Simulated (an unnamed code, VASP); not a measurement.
# V2O5: VASP beside the unnamed code, part 2 of 2

One calculation is typed for both programs; each brings its own data sets. How far apart do they land? The cell is taken from a series of runs on this material, whose earlier steps may have relaxed, scaled, displaced or heated it; both programs get it as it stands.

VASP 6.6.1 and the unnamed code.

So far: The structure; the unnamed code: relaxation of cell and atoms, PBE with D4.

## (3) VASP: relaxation of cell and atoms, PBE with D4

Level of this step: PBE with D4, no spin polarisation; plane waves and PAW (V_sv, O) (VASP).

The same cell, functional, mesh and smearing now go to VASP, with its own data sets.

Lines of VASP's logs that name or quote its potential files are left out.

INCAR reads:

```
SYSTEM = V2O5
PREC = Accurate
ENCUT = 600
EDIFF = 1E-07
NELM = 120
ISMEAR = 0
SIGMA = 0.02
LREAL = .FALSE.
ALGO = Normal
GGA = PE
IVDW = 13
NBANDS = 70
LASPH = .TRUE.
LORBIT = 11
LWAVE = .FALSE.
LCHARG = .FALSE.
ISIF = 3
IBRION = 2
NSW = 80
EDIFFG = -0.005
GGA_COMPAT = .FALSE.
NELMIN = 4
EFERMI = MIDGAP
KPAR = 4
```

POSCAR reads:

```
V2O5
1.0
    6.2872760000      0.0000000000      0.0000000000
    0.0000000000      3.5539260000      0.0000000000
   -0.0175300000      0.0000000000      7.2173980000
V O
4 10
Direct
    0.7417778823      0.2500000000      0.7244881050
    0.2582221177      0.7500000000      0.2755118950
    0.1949305838      0.2500000000      0.9027599004
    0.8050694162      0.7500000000      0.0972400995
    0.7403457716      0.7500000000      0.8087393823
    0.2596542284      0.2500000000      0.1912606177
    0.0374191712      0.2500000000      0.7051715175
    0.9625808288      0.7500000000      0.2948284825
    0.4408944574      0.2500000000      0.8262487395
    0.5591055426      0.7500000000      0.1737512605
    0.1456574825      0.7500000000      0.9688701524
    0.6798550981      0.2500000000      0.5117879047
    0.3201449019      0.7500000000      0.4882120953
    0.8543425175      0.2500000000      0.0311298476
```

KPOINTS reads:

```
Automatic mesh
0
Gamma
4 6 4
0 0 0
```

PAW data sets: V_sv and O (PBE family, release 64).

Command:

```sh
$ mpirun -np 4 vasp_std
```

Numbers of over 12 decimals in the logs are rounded to 6 here.

The program printed:

```text
[banner, memory and clock lines left out]
running    4 mpi-ranks, on    1 nodes
 distrk:  each k-point on    1 cores,    4 groups
 distr:  one band on    1 cores,    1 groups

 POSCAR found type information on POSCAR V O
 POSCAR found :  2 types and      14 ions
 LDA part: xc-table for (Slater+PW92), standard interpolation
 POSCAR, INCAR and KPOINTS ok, starting setup
 FFT: planning ... GRIDC
 FFT: planning ... GRID_SOFT
 FFT: planning ... GRID
 WAVECAR not read
 entering main loop
       N       E                     dE             d eps       ncg     rms          rms(c)
DAV:   1     0.165524273089E+04    0.16552E+04   -0.69506E+04  5672   0.189E+03
DAV:   2     0.623081181573E+02   -0.15929E+04   -0.15101E+04  5850   0.549E+02
DAV:   3    -0.154743670159E+03   -0.21705E+03   -0.21120E+03  6238   0.192E+02
DAV:   4    -0.161049101427E+03   -0.63054E+01   -0.62910E+01  6720   0.355E+01
DAV:   5    -0.161145921985E+03   -0.96821E-01   -0.96731E-01  6552   0.468E+00    0.909E+01
DAV:   6    -0.151947740141E+03    0.91982E+01   -0.36229E+02  6922   0.112E+02    0.707E+01
DAV:   7    -0.134918062930E+03    0.17030E+02   -0.38713E+02  7166   0.132E+02    0.487E+01
DAV:   8    -0.122385972159E+03    0.12532E+02   -0.29624E+01  6174   0.315E+01    0.207E+01
DAV:   9    -0.117485217009E+03    0.49008E+01   -0.98492E+00  7656   0.182E+01    0.584E+00
DAV:  10    -0.117242897525E+03    0.24232E+00   -0.12055E+00  6598   0.567E+00    0.356E+00
DAV:  11    -0.117114710338E+03    0.12819E+00   -0.44784E-01  7122   0.460E+00    0.262E+00
DAV:  12    -0.117109381490E+03    0.53288E-02   -0.12873E-01  6696   0.270E+00    0.167E+00
DAV:  13    -0.117104047638E+03    0.53339E-02   -0.52249E-02  7196   0.144E+00    0.547E-01
DAV:  14    -0.117101116229E+03    0.29314E-02   -0.11191E-02  6414   0.555E-01    0.348E-01
DAV:  15    -0.117099336222E+03    0.17800E-02   -0.57733E-03  5956   0.508E-01    0.127E-01
DAV:  16    -0.117099551019E+03   -0.21480E-03   -0.82509E-04  7348   0.211E-01    0.122E-01
DAV:  17    -0.117099338131E+03    0.21289E-03   -0.42635E-04  7236   0.158E-01    0.338E-02
DAV:  18    -0.117099362276E+03   -0.24145E-04   -0.21951E-04  7534   0.835E-02    0.521E-02
DAV:  19    -0.117099340829E+03    0.21448E-04   -0.12791E-04  7456   0.844E-02    0.160E-02
DAV:  20    -0.117099340590E+03    0.23838E-06   -0.99107E-06  6166   0.158E-02    0.137E-02
DAV:  21    -0.117099338894E+03    0.16959E-05   -0.67359E-06  7454   0.186E-02    0.486E-03
DAV:  22    -0.117099338928E+03   -0.33211E-07   -0.19212E-06  6918   0.101E-02    0.267E-03
DAV:  23    -0.117099338896E+03    0.31851E-07   -0.67504E-08  3452   0.172E-03
   1 F= -.11957868E+03 E0= -.11957868E+03  d E =-.119579E+03
[... from here on, the cycles between the ionic steps are left out ...]
   2 F= -.11957955E+03 E0= -.11957955E+03  d E =-.869406E-03
  16 F= -.11958727E+03 E0= -.11958727E+03  d E =0.502750E-04
  17 F= -.11958736E+03 E0= -.11958736E+03  d E =-.387249E-04
  18 F= -.11958743E+03 E0= -.11958743E+03  d E =-.720513E-04
  19 F= -.11958744E+03 E0= -.11958744E+03  d E =-.781984E-04
  20 F= -.11958750E+03 E0= -.11958750E+03  d E =-.646048E-04
  21 F= -.11958751E+03 E0= -.11958751E+03  d E =-.701167E-04
  22 F= -.11958755E+03 E0= -.11958755E+03  d E =-.375693E-04
  23 F= -.11958757E+03 E0= -.11958757E+03  d E =-.640390E-04
  24 F= -.11958758E+03 E0= -.11958758E+03  d E =-.614254E-05
  25 F= -.11958758E+03 E0= -.11958758E+03  d E =-.846557E-05
 curvature:  -0.23 expect dE=-0.459E-05 dE for cont linesearch -0.882E-08
 trial: gam= 0.52603 g(F)=  0.162E-04 g(S)=  0.378E-05 ort = 0.122E-05 (trialstep = 0.269E+00)
 search vector abs. value=  0.319E-04
 bond charge predicted
       N       E                     dE             d eps       ncg     rms          rms(c)
DAV:   1    -0.117124489043E+03    0.11839E-03   -0.58077E-04  5600   0.144E-01    0.200E-02
DAV:   2    -0.117124489805E+03   -0.76198E-06   -0.37682E-05  5750   0.435E-02    0.225E-02
DAV:   3    -0.117124486948E+03    0.28569E-05   -0.98660E-06  6986   0.231E-02    0.732E-03
DAV:   4    -0.117124486482E+03    0.46622E-06   -0.24551E-06  6278   0.103E-02    0.524E-03
DAV:   5    -0.117124486518E+03   -0.36369E-07   -0.21045E-07  4444   0.348E-03
  26 F= -.11958759E+03 E0= -.11958759E+03  d E =-.411411E-05
 trial-energy change:   -0.000004  1 .order   -0.000004   -0.000006   -0.000003
 step:   0.5442(harm=  0.5442)  dis= 0.00020  next Energy=  -119.587587 (dE=-0.561E-05)
 reached required accuracy - stopping structural energy minimisation
```

Hardware: 4 MPI ranks of AMD EPYC 9R45 (Zen 5), shared host.

From OUTCAR (step 3):

```text
ion  position               nearest neighbor table
   1  0.742  0.250  0.724-  12 1.58   7 1.86   5 1.88   5 1.88   9 2.03  14 2.32
   2  0.258  0.750  0.276-  13 1.58   8 1.86   6 1.88   6 1.88  10 2.03  11 2.32
   3  0.195  0.250  0.903-   9 1.64   7 1.73  11 1.87  11 1.87   6 2.12  14 2.34
   4  0.805  0.750  0.097-  10 1.64   8 1.73  14 1.87  14 1.87   5 2.12  11 2.34
   5  0.740  0.750  0.809-   1 1.88   1 1.88   4 2.12
   6  0.260  0.250  0.191-   2 1.88   2 1.88   3 2.12
   7  0.037  0.250  0.705-   3 1.73   1 1.86
   8  0.963  0.750  0.295-   4 1.73   2 1.86
   9  0.441  0.250  0.826-   3 1.64   1 2.03
  10  0.559  0.750  0.174-   4 1.64   2 2.03
  11  0.146  0.750  0.969-   3 1.87   3 1.87   2 2.32   4 2.34
  12  0.680  0.250  0.512-   1 1.58
  13  0.320  0.750  0.488-   2 1.58
  14  0.854  0.250  0.031-   4 1.87   4 1.87   1 2.32   3 2.34

  LATTYP: Found a simple monoclinic cell.
 ALAT       =     6.2872760000
 B/A-ratio  =     0.5652568775
 C/A-ratio  =     1.1479405849
 COS(beta)  =    -0.0024288460

 Subroutine GETGRP returns: Found  4 space group operations
 (whereof  2 operations were pure point group operations)

The static configuration has the point symmetry S_2 .
 The point group associated with its full space group is C_2h.

 Found     40 irreducible k-points:

   k-points           NKPTS =     40   k-points in BZ     NKDIM =     40   number of bands    NBANDS=     70

   dimension x,y,z NGX =    50 NGY =   28 NGZ =   60
   dimension x,y,z NGXF=   100 NGYF=   56 NGZF=  120

   ENCUT  =  600.0 eV  44.10 Ry    6.64 a.u.  12.56  7.10 14.41*2*pi/ulx,y,z

   NELECT =     112.0000    total number of electrons

 k-points in reciprocal lattice and weights: Automatic mesh
   0.00000000  0.00000000  0.00000000       0.010
   0.25000000  0.00000000 -0.00000000       0.021
   0.50000000  0.00000000 -0.00000000       0.010
   0.00000000  0.16666667  0.00000000       0.021
   0.25000000  0.16666667 -0.00000000       0.042
   0.50000000  0.16666667 -0.00000000       0.021
   0.00000000  0.33333333  0.00000000       0.021
   0.25000000  0.33333333 -0.00000000       0.042
   0.50000000  0.33333333 -0.00000000       0.021
[...]
0.25000000  0.50000000  0.50000000       0.021
   0.50000000  0.50000000  0.50000000       0.010

 average (electrostatic) potential at core
       1 -78.5946       2 -78.5946       3 -78.8505       4 -78.8505       5 -72.1293
       6 -72.1293       7 -72.1634       8 -72.1634       9 -72.4978      10 -72.4978
      11 -72.1209      12 -72.2621      13 -72.2621      14 -72.1209

 E-fermi :   2.5553

 k-point     1 :       0.0000    0.0000    0.0000
  band No.  band energies     occupation
    ...
     52       0.9791      2.00000
     53       1.0386      2.00000
     54       1.2619      2.00000
     55       1.4950      2.00000
     56       1.5464      2.00000
     57       3.2957      0.00000
     58       3.3978      0.00000
     59       4.9641      0.00000
     60       5.0192      0.00000
     61       5.0197      0.00000
    ...

 k-point     2 :       0.2500    0.0000   -0.0000
  band No.  band energies     occupation
    ...
     52       0.9686      2.00000
     53       1.0172      2.00000
     54       1.1455      2.00000
     55       1.3103      2.00000
     56       1.6062      2.00000
     57       3.4583      0.00000
     58       3.5518      0.00000
     59       4.7918      0.00000
     60       4.8034      0.00000
     61       4.8435      0.00000
    ...

 k-point     3 :       0.5000    0.0000   -0.0000
  band No.  band energies     occupation
    ...
     52       0.9988      2.00000
     53       1.0716      2.00000
     54       1.1075      2.00000
     55       1.3024      2.00000
     56       1.4751      2.00000
     57       3.6915      0.00000
     58       3.7184      0.00000
     59       4.5777      0.00000
     60       4.6012      0.00000
     61       4.7213      0.00000
    ...

  DFT-D4 for vdW energy calculation

  Edisp (eV):   -2.46310

  Total       0.02102     0.00202    -0.00848     0.00000     0.00000    -0.00098
  in kB       0.20748     0.01994    -0.08370     0.00000     0.00000    -0.00967
  external pressure =        0.05 kB  Pullay stress =        0.00 kB

  energy-cutoff  :      600.00
  volume of cell :      162.32
      direct lattice vectors                 reciprocal lattice vectors
     6.308654770  0.000000000  0.011349379     0.158512220  0.000000000  0.000099042
     0.000000000  3.553407632  0.000000000     0.000000000  0.281420007  0.000000000
    -0.004524144  0.000000000  7.240722902    -0.000248458  0.000000000  0.138107602

 POSITION                                       TOTAL-FORCE (eV/Angst)
 -----------------------------------------------------------------------------------
      4.68388      0.88835      5.24526        -0.000152     -0.000000     -0.004049
      1.62025      2.66506      2.00681         0.000152      0.000000      0.004049
      1.22865      0.88835      6.52412         0.000091      0.000000      0.000228
      5.07548      2.66506      0.72796        -0.000091     -0.000000     -0.000228
      4.66308      2.66506      5.86017        -0.001088      0.000000      0.000140
      1.64105      0.88835      1.39190         0.001088     -0.000000     -0.000140
      0.23689      0.88835      5.09761        -0.000207      0.000000      0.001862
      6.06724      2.66506      2.15446         0.000207     -0.000000     -0.001862
      2.77399      0.88835      5.97273         0.004288     -0.000000      0.000690
      3.53014      2.66506      1.27934        -0.004288      0.000000     -0.000690
      0.91917      2.66506      7.00405        -0.001040     -0.000000     -0.003579
      4.29346      0.88835      3.71321         0.002544     -0.000000     -0.002747
      2.01067      2.66506      3.53886        -0.002544     -0.000000      0.002747
      5.38496      0.88835      0.24802         0.001040     -0.000000      0.003579
 -----------------------------------------------------------------------------------
    total drift:                               -0.000000      0.000000      0.000001

  FREE ENERGIE OF THE ION-ELECTRON SYSTEM (eV)
  ---------------------------------------------------
  free  energy   TOTEN  =      -119.5875855762 eV

  energy  without entropy=     -119.5875855762  energy(sigma->0) =     -119.58758558

 reached required accuracy - stopping structural energy minimisation

 total charge
# of ion       s       p       d       tot
------------------------------------------
    1        2.349   6.397   3.147  11.892
    2        2.349   6.397   3.147  11.892
    3        2.357   6.408   3.102  11.867
    4        2.357   6.408   3.102  11.867
    5        1.570   3.465   0.000   5.035
    6        1.570   3.465   0.000   5.035
    7        1.589   3.420   0.000   5.008
    8        1.589   3.420   0.000   5.008
    9        1.589   3.422   0.000   5.011
   10        1.589   3.422   0.000   5.011
   11        1.569   3.494   0.000   5.063
   12        1.616   3.326   0.000   4.942
   13        1.616   3.326   0.000   4.942
   14        1.569   3.494   0.000   5.063
--------------------------------------------------
tot         25.278  59.862  12.498  97.638

[... 3 further parts left out ...]
```

CONTCAR:

```
V2O5
   1.00000000000000
     6.3086547704195448    0.0000000000000000    0.0113493786518936
     0.0000000000000000    3.5534076318126262    0.0000000000000000
    -0.0045241436714004    0.0000000000000000    7.2407229020368389
  V               O
     4    10
Direct
     0.7429713157346873    0.2500000000000000    0.7232470855618630
     0.2570286842653127    0.7500000000000000    0.2767529144381371
     0.1954019697205363    0.2500000000000000    0.9007248758620269
     0.8045980302794637    0.7500000000000000    0.0992751240379714
     0.7397351588159021    0.7500000000000000    0.8081755070412260
     0.2602648411840977    0.2500000000000000    0.1918244929587740
     0.0380550445057378    0.2500000000000000    0.7039604050685593
     0.9619449554942623    0.7500000000000000    0.2960395949314407
     0.4403030384557338    0.2500000000000000    0.8241901730183063
     0.5596969615442662    0.7500000000000000    0.1758098269816937
     0.1463926891252064    0.7500000000000000    0.9670842504778052
     0.6809343529896342    0.2500000000000000    0.5117563981004337
     0.3190656470103656    0.7500000000000000    0.4882436018995664
     0.8536073108747935    0.2500000000000000    0.0329157495221949
```

This run has no spin polarisation, so a moment on V, if there is one, isn't seen. The run keeps the 4 symmetry operations of its start, so it cannot find a distortion of lower symmetry.

## (4) Differences

Known differences besides the potentials themselves: the cutoff is 420 eV in the unnamed code and 600 eV in VASP; the unnamed code adds a Pulay correction to the stress that steers its cell, VASP none. Total energies have different zeros and are not compared.

Compared:

| quantity | unnamed code | VASP | difference |
| --- | --- | --- | --- |
| volume (Å³) | 163.82 | 162.32 | +0.92 % |
| edge a after relaxation, in the typed setting (Å) | 6.323 | 6.309 | +0.22 % |
| edge b after relaxation, in the typed setting (Å) | 3.542 | 3.553 | -0.32 % |
| edge c after relaxation, in the typed setting (Å) | 7.315 | 7.241 | +1.02 % |

## (5) Results

| Property | Result |
| --- | --- |
| difference in edge c after relaxation, in the typed setting (relaxation of cell and atoms, PBE with D4) | 1.0 % |

What this shows: The difference in edge c after relaxation, in the typed setting is 1.0 % (relaxation of cell and atoms, PBE with D4), within the 1.2 % picked in this series as the mark of a large difference, as far as the stopping tolerances let one tell. How closely two codes agree says nothing of how well the functional describes the real material.

[Lines on the potential files, build, host, timing and source positions are cut from VASP's logs without a mark.]

[Logs are printed without paths, hosts, clocks, repeated set-up lines and the standing remarks that a program may print on its own settings, such as how far it seeks lower states.]

[Hosts, paths, dates, database ids (printed as entryN), source tags and the programs' standing remarks are cut or masked in the printed files.]

[VASP runs that did not converge can be left out without a line of their own.]
